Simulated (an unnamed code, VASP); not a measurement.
## One calculation of MgAl2Si2, two programs

Contents of INCAR:

```
SYSTEM = MgAl2Si2
ALGO = Normal
EDIFF = 1E-6
ENCUT = 600
GGA = PS
GGA_COMPAT = .FALSE.
ISIF = 2
ISMEAR = 1
LASPH = .TRUE.
LCHARG = .FALSE.
LREAL = .FALSE.
LWAVE = .FALSE.
NBANDS = 16
NELM = 120
PREC = Accurate
SIGMA = 0.1
```

The input KPOINTS:

```
k-points
0
G
  6 6 3
  0 0 0
```

File POSCAR:

```
MgAl2Si2
1.0
    4.0833765600      0.0000000000      0.0000000000
   -2.0416882800      3.5363078400      0.0000000000
    0.0000000000      0.0000000000      6.6794630000
Mg Al Si
1 2 2
Direct
    0.0000000000      0.0000000000      0.0000000000
    0.3333333333      0.6666666667      0.6347020000
    0.6666666667      0.3333333333      0.3652980000
    0.3333333333      0.6666666667      0.2436650000
    0.6666666667      0.3333333333      0.7563350000
```

Input for the unnamed code:

```yaml
crystal:
  lattice:
    - [4.08337656, 0.0, 0.0]
    - [-2.04168828, 3.53630784, 0.0]
    - [0.0, 0.0, 6.679463]
  atoms:
    - { symbol: Mg, position: [0.0, 0.0, 0.0] }
    - { symbol: Al, position: [0.3333333333333333, 0.6666666666666666, 0.634702] }
    - { symbol: Al, position: [0.6666666666666666, 0.3333333333333333, 0.365298] }
    - { symbol: Si, position: [0.3333333333333333, 0.6666666666666666, 0.243665] }
    - { symbol: Si, position: [0.6666666666666666, 0.3333333333333333, 0.7563350000000001] }
kpoints:
  mp_grid:
    grid: [6, 6, 3]
hamiltonian:
  xc: pbesol
  pseudopotentials:
    kind: paw
scf:
  occupations:
    method: cold
output:
  forces: true
  stress: true
  eigenvalues: true
```

Alike in both runs: task single point; functional PBEsol; k mesh 6 × 6 × 3; no spin polarisation.

|  | VASP | unnamed code |
| --- | --- | --- |
| version | VASP 6.6.1 | unnamed code |
| potentials or method | VASP PAW PBE potentials, release 64 (Mg, Al, Si), cutoff 600 eV | plane waves, PAW |
| occupations | methfessel-paxton of order 1, width 0.1 eV | cold |
| valence electrons in the cell | 16 | 24 |

|  | VASP | unnamed code | unnamed code less VASP |
| --- | --- | --- | --- |
| gap on the k mesh at the Fermi level (eV) | none | none | - |
| pressure (GPa) | -1.3 | -1.4 | -0.03 |
| traceless stress, the component that is largest in VASP (GPa) | -0.38 | -0.39 | -0.013 |
| rms of the force components (eV/Å) | 0.016 | 0.016 | -0.0007 |

VASP's potentials were made for PBE, not for PBEsol. Atom by atom the forces differ by 0.005 eV/Å (rms over components). A gap of «none» marks a metal or a gap that the smearing closes. VASP's potentials hold 16 valence electrons a cell and the unnamed code's 24, so a difference there can come from the potentials and not from the codes.
